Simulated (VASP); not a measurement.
# LaAs (Fm-3m) in VASP: a series of runs, part 2 of 2

VASP 6.6.1. The steps go on from the part before.

### 4 Single point, LDA

This run uses another cell than the first one, of 27.87 Å³/atom.

Contents of INCAR:

```
SYSTEM = LaAs
  PREC = Accurate
  ENCUT = 500
  EDIFF = 1E-6
  ISMEAR = -1
  SIGMA = 0.05
  LREAL = .False.
  LASPH = .True.
  NELM = 200
  ALGO = Normal
  ISIF = 2
  LWAVE = .False.
  LCHARG = .False.
  NBANDS = 15
  GGA_COMPAT = .False.
  LMAXMIX = 6
```

Contents of KPOINTS:

```
Automatic mesh
0
Gamma
  9 9 9
  0 0 0
```

Contents of POSCAR:

```
LaAs
1.0
    4.2877195518      0.0000000000      0.0000000000
    2.1438597759      3.7132740561      0.0000000000
    2.1438597759      1.2377580187      3.5009083540
La As
1 1
Direct
    0.5000000000      0.5000000000      0.5000000000
    0.0000000000      0.0000000000      0.0000000000
```

Potentials or basis: VASP PAW LDA potentials, release 64 (La, As).

Run with:

```
$ cat potpaw_LDA.64/La/POTCAR potpaw_LDA.64/As/POTCAR > POTCAR
$ mpirun -np 1 vasp_std > vasp.out
```

OUTCAR:

```text
SYSTEM = LaAs
   PREC = Accurate
   ENCUT = 500
   EDIFF = 1E-6
   ISMEAR = -1
   LREAL = .False.
   LASPH = .True.
   NELM = 200
   ISIF = 2

 ion  position               nearest neighbor table
   1  0.500  0.500  0.500-   2 3.03   2 3.03   2 3.03   2 3.03   2 3.03   2 3.03
   2  0.000  0.000  0.000-   1 3.03   1 3.03   1 3.03   1 3.03   1 3.03   1 3.03

  LATTYP: Found a face centered cubic cell.
 ALAT       =     6.0637511417

  Lattice vectors:

 A1 = (   4.2877195518,   0.0000000000,   0.0000000000)
 A2 = (   2.1438597759,   3.7132740561,   0.0000000000)
 A3 = (   2.1438597759,   1.2377580187,   3.5009083540)

Analysis of symmetry for initial positions (statically):
=====================================================================
 Subroutine PRICEL returns:
 Original cell was already a primitive cell.

 Routine SETGRP: Setting up the symmetry group for a
 face centered cubic supercell.

 Subroutine GETGRP returns: Found 48 space group operations
 (whereof 48 operations were pure point group operations)
 out of a pool of 48 trial point group operations.

The static configuration has the point symmetry O_h .

Analysis of symmetry for dynamics (positions and initial velocities):
=====================================================================
 Subroutine PRICEL returns:
 Original cell was already a primitive cell.

 Routine SETGRP: Setting up the symmetry group for a
 face centered cubic supercell.

 Subroutine GETGRP returns: Found 48 space group operations
 (whereof 48 operations were pure point group operations)
 out of a pool of 48 trial point group operations.

The dynamic configuration has the point symmetry O_h .

 Subroutine INISYM returns: Found 48 space group operations
 (whereof 48 operations are pure point group operations),
 and found     1 'primitive' translations

----------------------------------------------------------------------------------------

                                     Primitive cell

  volume of cell :      55.7396

  direct lattice vectors                    reciprocal lattice vectors
     4.287719552  0.000000000  0.000000000     0.233224209 -0.134652060 -0.095213385
     2.143859776  3.713274056  0.000000000     0.000000000  0.269304119 -0.095213385
     2.143859776  1.237758019  3.500908354     0.000000000  0.000000000  0.285640154

  length of vectors
     4.287719552  4.287719552  4.287719552     0.285640154  0.285640154  0.285640154

  position of ions in fractional coordinates (direct lattice)
     0.500000000  0.500000000  0.500000000
     0.000000000  0.000000000  0.000000000

  ion indices of the primitive-cell ions
   primitive index   ion index
                 1           1
                 2           2

----------------------------------------------------------------------------------------

 KPOINTS: Automatic mesh

Automatic generation of k-mesh.
 Grid dimensions read from file:
 generate k-points for:    9    9    9

 Generating k-lattice:

  Cartesian coordinates                     Fractional coordinates (reciprocal lattice)
     0.025913801 -0.014961340 -0.010579265     0.111111111  0.000000000  0.000000000
     0.000000000  0.029922680 -0.010579265     0.000000000  0.111111111 -0.000000000
     0.000000000  0.000000000  0.031737795     0.000000000  0.000000000  0.111111111

  Length of vectors
     0.031737795  0.031737795  0.031737795

  Shift w.r.t. Gamma in fractional coordinates (k-lattice)
     0.000000000  0.000000000  0.000000000

 Subroutine IBZKPT returns following result:
 ===========================================

 Found     35 irreducible k-points:

 Following reciprocal coordinates:
            Coordinates               Weight
  0.000000  0.000000  0.000000      1.000000
  0.111111 -0.000000  0.000000      8.000000
  0.222222 -0.000000  0.000000      8.000000
  0.333333 -0.000000  0.000000      8.000000
  0.444444 -0.000000  0.000000      8.000000
  0.111111  0.111111  0.000000      6.000000
[... 16 lines left out ...]
 -0.333333  0.333333  0.000000     12.000000
  0.444444  0.444444  0.000000      6.000000
 [... further k-points ...]
   k-points           NKPTS =     35   k-points in BZ     NKDIM =     35   number of bands    NBANDS=     15
   number of dos      NEDOS =    301   number of ions     NIONS =      2
   total plane-waves  NPLWV =  32768
   dimension x,y,z NGX =    32 NGY =   32 NGZ =   32
   dimension x,y,z NGXF=    64 NGYF=   64 NGZF=   64
   ions per type =               1   1
   NGX,Y,Z   is equivalent  to a cutoff of  12.41, 12.41, 12.41 a.u.
   NGXF,Y,Z  is equivalent  to a cutoff of  24.81, 24.81, 24.81 a.u.
 SYSTEM =  LaAs
   PREC   = accura    normal or accurate (medium, high low for compatibility)
   ISTART =      0    job   : 0-new  1-cont  2-samecut
   ICHARG =      2    charge: 1-file 2-atom 10-const
   ISPIN  =      1    spin polarized calculation?
   LNONCOLLINEAR =      F non collinear calculations
   LSORBIT =      F    spin-orbit coupling
   LASPH  =      T    aspherical Exc in radial PAW
   ENCUT  =  500.0 eV  36.75 Ry    6.06 a.u.   7.82  7.82  7.82*2*pi/ulx,y,z
   NELM   =    200;   NELMIN=  2; NELMDL= -5     # of ELM steps
   EDIFF  = 0.1E-05   stopping-criterion for ELM
   LREAL  =      F    real-space projection
   EDIFFG = 0.1E-04   stopping-criterion for IOM
   NSW    =      0    number of steps for IOM
   IBRION =     -1    ionic relax: 0-MD 1-quasi-New 2-CG
   NFREE  =      0    steps in history (QN), initial steepest desc. (CG)
   ISIF   =      2    stress and relaxation
   ISYM   =      2    0-nonsym 1-usesym 2-fastsym
   POTIM  = 0.5000    time-step for ionic-motion
   TEBEG  =    0.0;   TEEND  =   0.0 temperature during run
   PSTRESS=    0.0 pullay stress
   NELECT =      16.0000    total number of electrons
   NUPDOWN=      -1.0000    fix difference up-down
   EMIN   =  10.00;   EMAX   =-10.00  energy-range for DOS
   EFERMI =   0.00;   METHOD = LEGACY
   ISMEAR =    -1;   SIGMA  =   0.05  broadening in eV -4-tet -1-fermi 0-gaus
   EFERMI_NEDOS =   21; number of points for ismear=-14 and -15
   IALGO  =     38    algorithm
   IMIX   =      4    mixing-type and parameters
     AMIX     =   0.40;   BMIX     =  1.00
     AMIX_MAG =   1.60;   BMIX_MAG =  1.00
  volume/ion in A,a.u.               =      27.87       188.07
  Fermi-wavevector in a.u.,A,eV,Ry     =   1.079925  2.040762 15.867621  1.166237
  Thomas-Fermi vector in A             =   2.215902
   LORBIT       =      0    0 simple, 1 ext, 2 COOP (PROOUT), +10 PAW based schemes
   GGA     = CA    functional components
   LHFCALC =     F    Hartree Fock is set to
   AEXX    =    0.0000 exact exchange contribution
   IVDW    =     0    specifies the selected vdW correction
   LEPSILON=     F    determine dielectric tensor
   LRPA    =     F    only Hartree local field effects (RPA)
 non-spin polarized calculation
  energy-cutoff  :      500.00
  volume of cell :       55.74
 maximum number of plane-waves:      1430
   NGX = 15   NGY = 15   NGZ = 15

 number of electron      15.9999998 magnetization

 Free energy of the ion-electron system (eV)
  ---------------------------------------------------
  ext. energy  EPLUGINS =         0.00000000
  ---------------------------------------------------
  free energy    TOTEN  =       -14.05536467 eV

  energy without entropy =      -14.05316914  energy(sigma->0) =      -14.05426690

 E-fermi :   6.2089     XC(G=0): -10.0389

 val. band max:        6.1494232832   @ k =   0.1111   0.1111   0.0000
 cond. band min:       6.2894603879   @ k =   0.3333   0.3333  -0.0000
 fundamental gap:      0.1400371047
 Fermi energy:         6.2089419610

 k-point     1 :       0.0000    0.0000    0.0000
  band No.  band energies     occupation
      1     -25.5332      2.00000
      2      -9.1290      2.00000
      3      -9.1290      2.00000
      4      -9.1290      2.00000
      5      -3.7386      2.00000
      6       6.3465      0.11995
      7       6.3465      0.11995
      8       6.3465      0.11995
      9       7.8509      0.00000
     10       7.8509      0.00000
     11       7.8509      0.00000
     12       8.5999      0.00000
     13       8.8406      0.00000
     14       8.8406      0.00000
     15       9.1524      0.00000
[... 397 lines left out ...]
 k-point    24 :       0.4444    0.4444    0.0000
  band No.  band energies     occupation
      1     -25.4710      2.00000
      2      -9.6218      2.00000
      3      -9.3208      2.00000
      4      -9.3208      2.00000
      5      -3.3472      2.00000
      6       5.0554      2.00000
      7       6.0076      1.96493
      8       6.0833      1.85006
      9       6.0833      1.85006
     10       8.8695      0.00000
     11       8.9089      0.00000
     12       8.9714      0.00000
     13       8.9714      0.00000
     14       9.0806      0.00000
     15       9.5758      0.00000

 [... further k-points ...]
[... 5 lines left out ...]
  --------------------------------------------------------------------------------------
  -------------------------------------------------------------------------------------
  Total        0.0352394      0.0352394      0.0352394      0.0000000     -0.0000000     -0.0000000
  in kB        1.0129185      1.0129185      1.0129185      0.0000000     -0.0000000     -0.0000000
  external PRESSURE =       1.0129185 kB  Pullay stress =       0.0000000 kB

 VOLUME and BASIS-vectors are now :
 -----------------------------------------------------------------------------
  energy-cutoff  :      500.00
  volume of cell :       55.74
      direct lattice vectors                 reciprocal lattice vectors
     4.287719552  0.000000000  0.000000000     0.233224209 -0.134652060 -0.095213385
     2.143859776  3.713274056  0.000000000     0.000000000  0.269304119 -0.095213385
     2.143859776  1.237758019  3.500908354     0.000000000  0.000000000  0.285640154

 POSITION                                       TOTAL-FORCE (eV/Angst)
 -----------------------------------------------------------------------------------
      4.28772      2.47552      1.75045        -0.000000      0.000000      0.000000
      0.00000      0.00000      0.00000         0.000000     -0.000000      0.000000
 -----------------------------------------------------------------------------------
    total drift:                               -0.000000      0.000000     -0.000000

  FREE ENERGIE OF THE ION-ELECTRON SYSTEM (eV)
  ---------------------------------------------------
  free  energy   TOTEN  =       -14.0553646657 eV

  energy  without entropy=      -14.0531691363  energy(sigma->0) =      -14.05426690
```

OSZICAR:

```text
N       E                     dE             d eps       ncg     rms          rms(c)
DAV:   1     0.122658823046E+03    0.12266E+03   -0.60339E+03  1050   0.141E+03
DAV:   2    -0.103090734253E+01   -0.12369E+03   -0.11300E+03  1265   0.207E+02
DAV:   3    -0.133815930692E+02   -0.12351E+02   -0.11882E+02  1440   0.949E+01
DAV:   4    -0.142915604357E+02   -0.90997E+00   -0.90489E+00  1912   0.181E+01
DAV:   5    -0.143146702225E+02   -0.23110E-01   -0.23107E-01  1354   0.279E+00    0.361E+00
DAV:   6    -0.140849520719E+02    0.22972E+00   -0.68480E-01  1754   0.354E+00    0.213E+00
DAV:   7    -0.140595989674E+02    0.25353E-01   -0.68594E-02  1826   0.139E+00    0.907E-01
DAV:   8    -0.140557239928E+02    0.38750E-02   -0.11280E-02  1839   0.104E+00    0.154E-01
DAV:   9    -0.140554050401E+02    0.31895E-03   -0.28132E-03  1906   0.495E-01    0.699E-02
DAV:  10    -0.140553695396E+02    0.35501E-04   -0.21291E-04  1803   0.759E-02    0.302E-02
DAV:  11    -0.140553666415E+02    0.28982E-05   -0.12473E-04  1853   0.921E-02    0.106E-02
DAV:  12    -0.140553646418E+02    0.19997E-05   -0.14082E-05  1908   0.324E-02    0.127E-03
DAV:  13    -0.140553646657E+02   -0.23960E-07   -0.23037E-07   679   0.395E-03
   1 F= -.14055365E+02 E0= -.14054267E+02  d E =-.219553E-02
```

stdout:

```text
POSCAR found type information on POSCAR LaAs
 POSCAR found :  2 types and       2 ions
 scaLAPACK will be used
 LDA part: xc-table for (Slater(with rela. corr.)+CA(PZ))
 , standard interpolation
 POSCAR, INCAR and KPOINTS ok, starting setup
 FFT: planning ... GRIDC
 FFT: planning ... GRID_SOFT
 FFT: planning ... GRID
 WAVECAR not read
 entering main loop
```

Run time: 13 s. Hardware: 1 thread of Intel Xeon 8481C, shared host; peak memory 0.18 GiB.

Results:

```yaml
Free_energy: -14.0554 eV
Pressure: 0.1 GPa
Band_gap_on_the_k_mesh: zero (bands 8 and 9 overlap by 0.26 eV)
```

Caveat: semilocal functionals underestimate gaps, and a narrow one can read as zero; spin-orbit coupling is left out, which moves the levels of the heavy elements.

### 5 Overview

```tsv
level	potentials or basis	cell	gap on the mesh (eV)	pressure (GPa)
BLYP+D3(BJ)	VASP PAW PBE potentials, release 64 (La, As)	a = 4.334 Å, angles 60.0°, 2 atoms	none	0.1
PBEsol	VASP PAW PBE potentials, release 64 (La, As)	a = 4.322 Å, angles 60.0°, 2 atoms	none	0.0
LDA	VASP PAW LDA potentials, release 64 (La, As)	a = 4.288 Å, angles 60.0°, 2 atoms	none	0.1
```

Alike in all rows: task single point; no spin polarisation; k mesh 9 × 9 × 9; cutoff (eV) 500; smearing fermi-dirac 0.05 eV.

Caveats: semilocal functionals underestimate gaps, and a narrow one can read as zero; spin-orbit coupling is left out, which moves the levels of the heavy elements; the PAW data sets were made with another functional, which shifts forces and pressure a little (at least some runs); the dispersion term is far too large for a dense solid, which distorts pressure and volume (at least some runs).

Total energies depend on the potentials used, so only differences within one code and one set of settings carry meaning.

The gap in the log of VASP goes by the Fermi energy; the results here count the filled bands.